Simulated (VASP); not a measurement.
# HCN (I4mm) in VASP: notebook

Runs on HCN. Level: PBE. Tasks: single point.

All numbers are computed with VASP 6.6.1; they aren't measurements. Logs are shortened: lines on timing, memory, paths and dates and some standing lists are left out, and cuts for length are marked.

### 1 The cell of the first run

The structure is tetragonal, space group I4mm (No. 107). The conventional cell has a = 3.619 Å, b = 3.619 Å, c = 4.061 Å, α = 90.00°, β = 90.00°, γ = 90.00°. Within 1.6 Å of N (site symmetry 4mm) lie 1 C at 1.16 Å. Within 1.5 Å of C (site symmetry 4mm) lie 1 H at 1.09 Å and 1 N at 1.16 Å. H (site symmetry 4mm) has 1 C at 1.09 Å within 1.5 Å.

### 2 Single point, PBE

Contents of INCAR:

```
SYSTEM = HCN
PREC = Accurate
ENCUT = 520
EDIFF = 1E-6
ISMEAR = -1
SIGMA = 0.05
LREAL = .False.
LASPH = .True.
NELM = 80
ALGO = Normal
ISIF = 2
LWAVE = .False.
LCHARG = .False.
GGA = PE
NBANDS = 12
```

Contents of KPOINTS:

```
Automatic mesh
0
Gamma
  8 8 8
  0 0 0
```

Contents of POSCAR:

```
HCN
1.0
   -1.8094532561      1.8094532561      2.0304481632
    1.8094532561     -1.8094532561      2.0304481632
    1.8094532561      1.8094532561     -2.0304481632
N C H
1 1 1
Direct
    0.2885605219      0.2885605219      0.0000000000
    0.0040253693      0.0040253693      0.0000000000
    0.7351141088      0.7351141088      0.0000000000
```

Potentials or basis: VASP PAW PBE potentials, release 64 (N, C, H).

On the command line:

```sh
cat potpaw_PBE.64/N/POTCAR potpaw_PBE.64/C/POTCAR potpaw_PBE.64/H/POTCAR > POTCAR
mpirun -np 1 vasp_std > vasp.out
```

OUTCAR:

```text
SYSTEM = HCN
   PREC = Accurate
   ENCUT = 520
   EDIFF = 1E-6
   ISMEAR = -1
   LREAL = .False.
   LASPH = .True.
   NELM = 80
   ISIF = 2
   GGA = PE

 ion  position               nearest neighbor table
   1  0.289  0.289  0.000-   2 1.16
   2  0.004  0.004  0.000-   3 1.09   1 1.16
   3  0.735  0.735  0.000-   2 1.09

  LATTYP: Found a body centered tetragonal cell.
 ALAT       =     3.6189065122
 C/A-ratio  =     1.1221335264

  Lattice vectors:

 A1 = (  -1.8094532561,   1.8094532561,   2.0304481632)
 A2 = (   1.8094532561,  -1.8094532561,   2.0304481632)
 A3 = (   1.8094532561,   1.8094532561,  -2.0304481632)

Analysis of symmetry for initial positions (statically):
=====================================================================
 Subroutine PRICEL returns:
 Original cell was already a primitive cell.

 Routine SETGRP: Setting up the symmetry group for a
 body centered tetragonal supercell.

 Subroutine GETGRP returns: Found  8 space group operations
 (whereof  8 operations were pure point group operations)
 out of a pool of 16 trial point group operations.

The static configuration has the point symmetry C_4v.

Analysis of symmetry for dynamics (positions and initial velocities):
=====================================================================
 Subroutine PRICEL returns:
 Original cell was already a primitive cell.

 Routine SETGRP: Setting up the symmetry group for a
 body centered tetragonal supercell.

 Subroutine GETGRP returns: Found  8 space group operations
 (whereof  8 operations were pure point group operations)
 out of a pool of 16 trial point group operations.

The dynamic configuration has the point symmetry C_4v.

 Subroutine INISYM returns: Found  8 space group operations
 (whereof  8 operations are pure point group operations),
 and found     1 'primitive' translations

----------------------------------------------------------------------------------------

                                     Primitive cell

  volume of cell :      26.5917

  direct lattice vectors                    reciprocal lattice vectors
    -1.809453256  1.809453256  2.030448163     0.000000000  0.276326563  0.246251054
     1.809453256 -1.809453256  2.030448163     0.276326563  0.000000000  0.246251054
     1.809453256  1.809453256 -2.030448163     0.276326563  0.276326563  0.000000000

  length of vectors
     3.266643831  3.266643831  3.266643831     0.370129641  0.370129641  0.390784774

  position of ions in fractional coordinates (direct lattice)
     0.288560522  0.288560522  0.000000000
     0.004025369  0.004025369  0.000000000
     0.735114109  0.735114109  0.000000000

  ion indices of the primitive-cell ions
   primitive index   ion index
                 1           1
                 2           2
                 3           3

----------------------------------------------------------------------------------------

 KPOINTS: Automatic mesh

Automatic generation of k-mesh.
 Grid dimensions read from file:
 generate k-points for:    8    8    8

 Generating k-lattice:

  Cartesian coordinates                     Fractional coordinates (reciprocal lattice)
     0.000000000  0.034540820  0.030781382     0.125000000 -0.000000000  0.000000000
     0.034540820  0.000000000  0.030781382    -0.000000000  0.125000000  0.000000000
     0.034540820  0.034540820  0.000000000     0.000000000  0.000000000  0.125000000

  Length of vectors
     0.046266205  0.046266205  0.048848097

  Shift w.r.t. Gamma in fractional coordinates (k-lattice)
     0.000000000  0.000000000  0.000000000

 Subroutine IBZKPT returns following result:
 ===========================================

 Found     59 irreducible k-points:

 Following reciprocal coordinates:
            Coordinates               Weight
  0.000000  0.000000  0.000000      1.000000
  0.125000  0.000000 -0.000000      8.000000
  0.250000  0.000000 -0.000000      8.000000
  0.375000  0.000000 -0.000000      8.000000
  0.500000  0.000000 -0.000000      4.000000
  0.125000  0.125000 -0.000000      8.000000
[... 16 lines left out ...]
  0.250000  0.125000  0.125000     16.000000
  0.375000  0.125000  0.125000      8.000000
 [... further k-points ...]
   k-points           NKPTS =     59   k-points in BZ     NKDIM =     59   number of bands    NBANDS=     12
   number of dos      NEDOS =    301   number of ions     NIONS =      3
   total plane-waves  NPLWV =  13824
   dimension x,y,z NGX =    24 NGY =   24 NGZ =   24
   dimension x,y,z NGXF=    48 NGYF=   48 NGZF=   48
   ions per type =               1   1   1
   NGX,Y,Z   is equivalent  to a cutoff of  12.21, 12.21, 12.21 a.u.
   NGXF,Y,Z  is equivalent  to a cutoff of  24.43, 24.43, 24.43 a.u.
 SYSTEM =  HCN
   PREC   = accura    normal or accurate (medium, high low for compatibility)
   ISTART =      0    job   : 0-new  1-cont  2-samecut
   ICHARG =      2    charge: 1-file 2-atom 10-const
   ISPIN  =      1    spin polarized calculation?
   LNONCOLLINEAR =      F non collinear calculations
   LSORBIT =      F    spin-orbit coupling
   LASPH  =      T    aspherical Exc in radial PAW
   ENCUT  =  520.0 eV  38.22 Ry    6.18 a.u.   6.07  6.07  6.07*2*pi/ulx,y,z
   NELM   =     80;   NELMIN=  2; NELMDL= -5     # of ELM steps
   EDIFF  = 0.1E-05   stopping-criterion for ELM
   LREAL  =      F    real-space projection
   EDIFFG = 0.1E-04   stopping-criterion for IOM
   NSW    =      0    number of steps for IOM
   IBRION =     -1    ionic relax: 0-MD 1-quasi-New 2-CG
   NFREE  =      0    steps in history (QN), initial steepest desc. (CG)
   ISIF   =      2    stress and relaxation
   ISYM   =      2    0-nonsym 1-usesym 2-fastsym
   POTIM  = 0.5000    time-step for ionic-motion
   TEBEG  =    0.0;   TEEND  =   0.0 temperature during run
   PSTRESS=    0.0 pullay stress
   NELECT =      10.0000    total number of electrons
   NUPDOWN=      -1.0000    fix difference up-down
   EMIN   =  10.00;   EMAX   =-10.00  energy-range for DOS
   EFERMI =   0.00;   METHOD = LEGACY
   ISMEAR =    -1;   SIGMA  =   0.05  broadening in eV -4-tet -1-fermi 0-gaus
   EFERMI_NEDOS =   21; number of points for ismear=-14 and -15
   IALGO  =     38    algorithm
   IMIX   =      4    mixing-type and parameters
     AMIX     =   0.40;   BMIX     =  1.00
     AMIX_MAG =   1.60;   BMIX_MAG =  1.00
  volume/ion in A,a.u.               =       8.86        59.82
  Fermi-wavevector in a.u.,A,eV,Ry     =   1.181660  2.233014 18.998099  1.396321
  Thomas-Fermi vector in A             =   2.317929
   LORBIT       =      0    0 simple, 1 ext, 2 COOP (PROOUT), +10 PAW based schemes
   GGA     = PE    functional components
   LHFCALC =     F    Hartree Fock is set to
   AEXX    =    0.0000 exact exchange contribution
   IVDW    =     0    specifies the selected vdW correction
   LEPSILON=     F    determine dielectric tensor
   LRPA    =     F    only Hartree local field effects (RPA)
 non-spin polarized calculation
  energy-cutoff  :      520.00
  volume of cell :       26.59
 maximum number of plane-waves:       732
   NGX = 13   NGY = 13   NGZ = 13

 number of electron      10.0000000 magnetization

 number of electron       9.9999999 magnetization

 Free energy of the ion-electron system (eV)
  ---------------------------------------------------
  ext. energy  EPLUGINS =         0.00000000
  ---------------------------------------------------
  free energy    TOTEN  =       -19.63896577 eV

  energy without entropy =      -19.63896577  energy(sigma->0) =      -19.63896577

 E-fermi :  -0.2501     XC(G=0):  -9.3620

 val. band max:       -1.3095301667   @ k =  -0.3750   0.3750   0.0000
 cond. band min:       3.9182487270   @ k =   0.5000   0.5000  -0.0000
 fundamental gap:      5.2277788937
 Fermi energy:        -0.2500708785

 k-point     1 :       0.0000    0.0000    0.0000
  band No.  band energies     occupation
      1     -17.4229      2.00000
      2      -7.8096      2.00000
      3      -3.1901      2.00000
      4      -1.3208      2.00000
      5      -1.3208      2.00000
      6       5.1980      0.00000
      7       5.1980      0.00000
      8      10.8208      0.00000
      9      13.9742      0.00000
     10      17.1645      0.00000
     11      17.1645      0.00000
     12      17.5413      0.00000

 k-point     2 :       0.1250    0.0000   -0.0000
  band No.  band energies     occupation
      1     -17.3340      2.00000
      2      -7.9663      2.00000
      3      -3.1247      2.00000
      4      -1.4922      2.00000
      5      -1.4780      2.00000
      6       5.2356      0.00000
      7       5.3070      0.00000
      8      10.6988      0.00000
      9      13.5305      0.00000
     10      16.3091      0.00000
     11      16.4975      0.00000
     12      18.3335      0.00000

 k-point     3 :       0.2500    0.0000   -0.0000
  band No.  band energies     occupation
      1     -17.1076      2.00000
      2      -8.3537      2.00000
      3      -2.9884      2.00000
      4      -1.8642      2.00000
      5      -1.7912      2.00000
      6       5.1254      0.00000
      7       5.4736      0.00000
      8      10.5325      0.00000
      9      12.9285      0.00000
     10      15.8709      0.00000
     11      16.4111      0.00000
     12      19.9345      0.00000
[... 286 lines left out ...]
 k-point    23 :       0.2500    0.1250    0.1250
  band No.  band energies     occupation
      1     -16.7970      2.00000
      2      -8.6295      2.00000
      3      -3.1848      2.00000
      4      -2.5219      2.00000
      5      -2.3088      2.00000
      6       5.1207      0.00000
      7       5.7878      0.00000
      8      10.2183      0.00000
      9      14.1991      0.00000
     10      15.9107      0.00000
     11      17.9726      0.00000
     12      21.4123      0.00000

 k-point    24 :       0.3750    0.1250    0.1250
  band No.  band energies     occupation
      1     -16.7139      2.00000
      2      -8.7426      2.00000
      3      -3.1019      2.00000
      4      -2.8712      2.00000
      5      -2.2587      2.00000
      6       5.2763      0.00000
      7       5.6859      0.00000
      8       9.8997      0.00000
      9      14.6665      0.00000
     10      16.3347      0.00000
     11      18.0830      0.00000
     12      21.4309      0.00000

 [... further k-points ...]
[... 5 lines left out ...]
  --------------------------------------------------------------------------------------
  -------------------------------------------------------------------------------------
  Total        1.6188432      1.6188432      2.0987242      0.0000000      0.0000000      0.0000000
  in kB       97.5368544     97.5368544    126.4501413      0.0000000      0.0000000      0.0000000
  external PRESSURE =     107.1746167 kB  Pullay stress =       0.0000000 kB

 VOLUME and BASIS-vectors are now :
 -----------------------------------------------------------------------------
  energy-cutoff  :      520.00
  volume of cell :       26.59
      direct lattice vectors                 reciprocal lattice vectors
    -1.809453256  1.809453256  2.030448163     0.000000000  0.276326563  0.246251054
     1.809453256 -1.809453256  2.030448163     0.276326563  0.000000000  0.246251054
     1.809453256  1.809453256 -2.030448163     0.276326563  0.276326563  0.000000000

 POSITION                                       TOTAL-FORCE (eV/Angst)
 -----------------------------------------------------------------------------------
      0.00000      0.00000      1.17181        -0.000000     -0.000000      0.463143
      0.00000      0.00000      0.01635         0.000000      0.000000     -0.476723
      0.00000      0.00000      2.98522        -0.000000     -0.000000      0.013579
 -----------------------------------------------------------------------------------
    total drift:                                0.000000      0.000000     -0.000276

  FREE ENERGIE OF THE ION-ELECTRON SYSTEM (eV)
  ---------------------------------------------------
  free  energy   TOTEN  =       -19.6389657704 eV

  energy  without entropy=      -19.6389657704  energy(sigma->0) =      -19.63896577
```

Run time: 5.8 s. Hardware: 1 thread of Intel Xeon 6975P-C (Granite Rapids), shared host; peak memory 0.14 GiB.

What came out:

```yaml
Free_energy: -19.6390 eV
Pressure: 10.7 GPa
Largest_force: 0.477 eV/Å
Band_gap_on_the_k_mesh: 5.23 eV, indirect (the least direct gap lies 0.2 meV higher)
```

Forces in eV/Å, atoms in the order of the input:
```
N    0.000  0.000  0.463
C    0.000  0.000 -0.477
H    0.000  0.000  0.014
```

Stress tensor (GPa, compression positive):
```
 9.75  0.00  0.00
 0.00  9.75  0.00
 0.00  0.00 12.65
```

Levels at points of the mesh, in eV from the valence-band top:
| k point | band 2 | band 3 | band 4 | band 5 | band 6 | band 7 | band 8 | band 9 |
| --- | --- | --- | --- | --- | --- | --- | --- | --- |
| (0.00, 0.00, 0.00) | -6.50 | -1.88 | -0.01 | -0.01 | 6.51 | 6.51 | 12.13 | 15.28 |
| (0.50, 0.00, 0.00) | -7.62 | -1.59 | -1.01 | -0.73 | 5.98 | 6.84 | 11.27 | 14.98 |
| (0.50, 0.50, 0.00) | -6.25 | -3.52 | -2.69 | 0.00 | 5.23 | 9.80 | 13.42 | 15.32 |
| (0.50, 0.50, 0.50) | -6.46 | -3.33 | -2.29 | -2.29 | 9.56 | 9.56 | 10.84 | 11.12 |

### 3 Single point, PBE

This run uses another cell than the first one, of 10.32 Å³/atom, 1.164 times its volume.

Contents of INCAR:

```
SYSTEM = HCN
PREC = Accurate
ENCUT = 520
EDIFF = 1E-6
ISMEAR = -1
SIGMA = 0.05
LREAL = .FALSE.
LASPH = .TRUE.
NELM = 80
ALGO = Normal
ISIF = 2
LWAVE = .FALSE.
LCHARG = .TRUE.
GGA = PE
LELF = .TRUE.
LVHAR = .TRUE.
NBANDS = 12
```

Contents of KPOINTS:

```
regular mesh
0
G
  8 8 8
  0 0 0
```

Contents of POSCAR:

```
HCN
1.0
   -1.9321875976      1.9321875976      2.0729729229
    1.9321875976     -1.9321875976      2.0729729229
    1.9321875976      1.9321875976     -2.0729729229
N C H
1 1 1
Direct
    0.2828696830      0.2828696830      0.0000000000
    0.0041269096      0.0041269096      0.0000000000
    0.7407034074      0.7407034074      0.0000000000
```

Potentials or basis: VASP PAW PBE potentials, release 64 (N, C, H).

On the command line:

```sh
cat potpaw_PBE.64/N/POTCAR potpaw_PBE.64/C/POTCAR potpaw_PBE.64/H/POTCAR > POTCAR
mpirun -np 1 vasp_std > vasp.out
```

OUTCAR:

```text
SYSTEM = HCN
   PREC = Accurate
   ENCUT = 520
   EDIFF = 1E-6
   ISMEAR = -1
   LREAL = .FALSE.
   LASPH = .TRUE.
   NELM = 80
   ISIF = 2
   GGA = PE

 ion  position               nearest neighbor table
   1  0.283  0.283  0.000-   2 1.16
   2  0.004  0.004  0.000-   3 1.09   1 1.16
   3  0.741  0.741  0.000-   2 1.09

  LATTYP: Found a body centered tetragonal cell.
 ALAT       =     3.8643751952
 C/A-ratio  =     1.0728631762

  Lattice vectors:

 A1 = (  -1.9321875976,   1.9321875976,   2.0729729229)
[... 544 lines left out ...]
     10      14.0632      0.00000
     11      15.8990      0.00000
     12      18.5200      0.00000

 [... further k-points ...]
[... 5 lines left out ...]
  --------------------------------------------------------------------------------------
  -------------------------------------------------------------------------------------
  Total        0.9310379      0.9310379      1.3988386      0.0000000     -0.0000000      0.0000000
  in kB       48.1865406     48.1865406     72.3979009      0.0000000     -0.0000000      0.0000000
  external PRESSURE =      56.2569940 kB  Pullay stress =       0.0000000 kB

 VOLUME and BASIS-vectors are now :
 -----------------------------------------------------------------------------
  energy-cutoff  :      520.00
  volume of cell :       30.96
      direct lattice vectors                 reciprocal lattice vectors
    -1.932187598  1.932187598  2.072972923     0.000000000  0.258774045  0.241199484
     1.932187598 -1.932187598  2.072972923     0.258774045  0.000000000  0.241199484
     1.932187598  1.932187598 -2.072972923     0.258774045  0.258774045  0.000000000

 POSITION                                       TOTAL-FORCE (eV/Angst)
 -----------------------------------------------------------------------------------
      0.00000      0.00000      1.17276        -0.000000     -0.000000      0.457278
      0.00000      0.00000      0.01711         0.000000      0.000000     -0.476220
      0.00000      0.00000      3.07092        -0.000000     -0.000000      0.018941
 -----------------------------------------------------------------------------------
    total drift:                                0.000000      0.000000      0.000251

  FREE ENERGIE OF THE ION-ELECTRON SYSTEM (eV)
  ---------------------------------------------------
  free  energy   TOTEN  =       -19.8348151578 eV

  energy  without entropy=      -19.8348151578  energy(sigma->0) =      -19.83481516
```

OSZICAR:

```text
N       E                     dE             d eps       ncg     rms          rms(c)
DAV:   1     0.166232684949E+02    0.16623E+02   -0.51605E+03  1424   0.744E+02
DAV:   2    -0.200141328659E+02   -0.36637E+02   -0.35041E+02  1780   0.154E+02
DAV:   3    -0.215723430459E+02   -0.15582E+01   -0.15548E+01  1740   0.297E+01
DAV:   4    -0.215804653821E+02   -0.81223E-02   -0.81219E-02  1544   0.263E+00
DAV:   5    -0.215805221675E+02   -0.56785E-04   -0.56785E-04  1760   0.210E-01    0.848E+00
DAV:   6    -0.201241435630E+02    0.14564E+01   -0.34794E+00  1616   0.108E+01    0.457E+00
DAV:   7    -0.198710676060E+02    0.25308E+00   -0.94999E-01  1660   0.607E+00    0.234E+00
DAV:   8    -0.198351610203E+02    0.35907E-01   -0.15723E-01  1700   0.260E+00    0.101E+00
DAV:   9    -0.198345133307E+02    0.64769E-03   -0.14111E-02  1512   0.872E-01    0.101E-01
DAV:  10    -0.198347044190E+02   -0.19109E-03   -0.79245E-04  1692   0.205E-01    0.522E-02
DAV:  11    -0.198348085432E+02   -0.10412E-03   -0.18631E-04  1460   0.965E-02    0.144E-02
DAV:  12    -0.198348127232E+02   -0.41800E-05   -0.15751E-05  1700   0.268E-02    0.738E-03
DAV:  13    -0.198348151438E+02   -0.24206E-05   -0.32143E-06  1480   0.147E-02    0.131E-03
DAV:  14    -0.198348151578E+02   -0.14026E-07   -0.65950E-08  1020   0.212E-03
   1 F= -.19834815E+02 E0= -.19834815E+02  d E =-.749800E-10
```

Run time: 11 s. Hardware: 1 thread of Intel Xeon 6975P-C (Granite Rapids), shared host; peak memory 0.16 GiB.

Results:

```yaml
Free_energy: -19.8348 eV
Pressure: 5.6 GPa
Largest_force: 0.476 eV/Å
Band_gap_on_the_k_mesh: 5.95 eV, direct
```

Forces in eV/Å, atoms in the order of the input:
```
N    0.000  0.000  0.457
C    0.000  0.000 -0.476
H    0.000  0.000  0.019
```

Stress tensor (GPa, compression positive):
```
4.82 0.00 0.00
0.00 4.82 0.00
0.00 0.00 7.24
```
